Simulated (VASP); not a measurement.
# Al₂Au, band structure: which settings are enough?

Al₂Au, Fm-3m (no. 225), 3 atoms in the cell. PBEsol, spin-orbit coupling; PAW potentials Au, Al (PBE set). VASP 6.6.1.

Wanted: band energies at the path's corners within 0.02 eV.

What the run is for: bands; Accuracy asked: standard; Route: KPOINTS_OPT.

Band energies at the path's corners: counted from the Fermi level of the mesh, whose own shifts they hold.

POSCAR:
```
Al2Au
1.0
    0.0000000000      3.0000000000      3.0000000000
    3.0000000000      0.0000000000      3.0000000000
    3.0000000000      3.0000000000      0.0000000000
Au Al
1 2
Direct
    0.0000000000      0.0000000000      0.0000000000
    0.7500000000      0.7500000000      0.7500000000
    0.2500000000      0.2500000000      0.2500000000
```

The series start from Plane-wave cutoff (eV): 280; Smearing width (eV): 0.03; k-point mesh: 9 × 9 × 9; Electronic threshold (eV): 1e-6; Precision mode (PREC): Accurate; Bands in all (NBANDS): 49; Aspherical gradient terms in the spheres (LASPH): yes; Highest l that the mixer handles (LMAXMIX): 4. Each series keeps the choices made before it, and each single choice may use up half of a tolerance.

## Plane-wave cutoff (eV)

| Plane-wave cutoff (eV) | Band energies at the path's corners, largest deviation (eV) | Time (s) |
|---|---|---|
| 190 | 0.069 | 56 |
| 240 | 0.015 | 91 |
| 280 | 0.005 | 108 |
| 310 | 0.004 | 98 |
| 380 | 0.001 | 144 |
| 480 (reference) | 0.000 | 178 |

Chosen: 280, the loosest value from which every tighter one stays within half of the tolerance.

## Smearing width (eV)

| Smearing width (eV) | Band energies at the path's corners, largest deviation (eV) | Time (s) |
|---|---|---|
| 0.15 | 0.028 | 88 |
| 0.1 | 0.025 | 88 |
| 0.07 | 0.017 | 88 |
| 0.05 | 0.011 | 105 |
| 0.03 | 0.004 | 108 |
| 0.02 (reference) | 0.000 | 104 |

Chosen: 0.03.

These runs use the 9 × 9 × 9 mesh.

## k-point mesh

| k-point mesh | Band energies at the path's corners, largest deviation (eV) | Time (s) |
|---|---|---|
| 4 × 4 × 4 | 0.375 | 72 |
| 5 × 5 × 5 | 0.225 | 72 |
| 6 × 6 × 6 | 0.045 | 76 |
| 7 × 7 × 7 | 0.009 | 78 |
| 9 × 9 × 9 | 0.047 | 108 |
| 11 × 11 × 11 | 0.021 | 109 |
| 13 × 13 × 13 (reference) | 0.000 | 147 |

Chosen: 13 × 13 × 13; the next looser run is off by more than half of the tolerance, so convergence isn't shown beyond this value.

## Electronic threshold (eV)

| Electronic threshold (eV) | Band energies at the path's corners, largest deviation (eV) | Time (s) |
|---|---|---|
| 0.001 | 0.001 | 114 |
| 0.0001 | 0.001 | 127 |
| 1e-5 | 0.000 | 131 |
| 1e-6 | 0.000 | 147 |
| 1e-7 (reference) | 0.000 | 148 |

Chosen: 0.001.

## Precision mode (PREC)

| Precision mode (PREC) | Band energies at the path's corners, largest deviation (eV) | Time (s) |
|---|---|---|
| SingleN | 0.003 | 63 |
| Normal | 0.000 | 65 |
| Accurate (reference) | 0.000 | 114 |

Chosen: SingleN.

## Bands in all (NBANDS)

| Bands in all (NBANDS) | Band energies at the path's corners, largest deviation (eV) | Time (s) |
|---|---|---|
| 27 | 0.001 | 37 |
| 29 | 0.001 | 40 |
| 31 | 0.001 | 54 |
| 35 | 0.001 | 58 |
| 49 | 0.000 | 63 |
| 69 (reference) | 0.000 | 103 |

Chosen: 27.

## Aspherical gradient terms in the spheres (LASPH)

| Aspherical gradient terms in the spheres (LASPH) | Band energies at the path's corners, largest deviation (eV) | Time (s) |
|---|---|---|
| yes | 0.000 | 37 |
| no | 0.001 | 42 |

Chosen: yes; no other choice that stays within half of the tolerance saves 30 % of the time.

## Highest l that the mixer handles (LMAXMIX)

| Highest l that the mixer handles (LMAXMIX) | Band energies at the path's corners, largest deviation (eV) | Time (s) |
|---|---|---|
| 4 | 0.000 | 37 |
| 2 | 0.001 | 40 |
| 6 | 0.000 | 40 |

Chosen: 4.

## All choices together

| Input | Band energies at the path's corners, largest deviation (eV) | Time (s) |
|---|---|---|
| the program's defaults (naive) | 0.346 | 21 |
| chosen settings | 0.004 | 37 |
| reference settings throughout | 0.000 | 615 |

The chosen settings stay within the tolerance of the reference run, but the reference itself isn't shown to be converged in: k-point mesh.

## The input

INCAR:
```
ALGO = Normal ; EDIFF = 0.001
ENCUT = 280 ; GGA = PS
GGA_COMPAT = False ; ISMEAR = -1
KPAR = 2 ; LASPH = True
LCHARG = False ; LMAXMIX = 4
LORBIT = 11 ; LREAL = False
LSORBIT = True ; LWAVE = False
MAGMOM = 0 0 0 0 0 0 0 0 0 ; NBANDS = 27
NELM = 200 ; PREC = SingleN
SIGMA = 0.03
```

KPOINTS:
```
Automatic mesh
0
Gamma
  13 13 13
  0 0 0
```

KPOINTS_OPT:
```
path GXWKGLUWLK,UX
12
line-mode
reciprocal
 0.0000000000  0.0000000000  0.0000000000  G
 0.5000000000  0.0000000000  0.5000000000  X

 0.5000000000  0.0000000000  0.5000000000  X
 0.5000000000  0.2500000000  0.7500000000  W

 0.5000000000  0.2500000000  0.7500000000  W
 0.3750000000  0.3750000000  0.7500000000  K

 0.3750000000  0.3750000000  0.7500000000  K
 0.0000000000  0.0000000000  0.0000000000  G

 0.0000000000  0.0000000000  0.0000000000  G
 0.5000000000  0.5000000000  0.5000000000  L

 0.5000000000  0.5000000000  0.5000000000  L
 0.6250000000  0.2500000000  0.6250000000  U

 0.6250000000  0.2500000000  0.6250000000  U
 0.5000000000  0.2500000000  0.7500000000  W

 0.5000000000  0.2500000000  0.7500000000  W
 0.5000000000  0.5000000000  0.5000000000  L

 0.5000000000  0.5000000000  0.5000000000  L
 0.3750000000  0.3750000000  0.7500000000  K

 0.6250000000  0.2500000000  0.6250000000  U
 0.5000000000  0.0000000000  0.5000000000  X
```

Commands:
```
cat potpaw_PBE.64/Au/POTCAR potpaw_PBE.64/Al/POTCAR > POTCAR
mpirun -np 2 vasp_ncl > vasp.out
```

The chosen input took VASP 6.6.1 37 s on 2 cores (AMD EPYC 7R43 (Zen 3)), a shared host.

## An input that fails: fixed density asked without a density file (and a path of k points in place of the mesh)

VASP's message: ERROR: charge density could not be read from file CHGCAR for ICHARG>10.

Changes against the starting input:
```
- NELM = 200
+ NELM = 84
+ ICHARG = 11
```
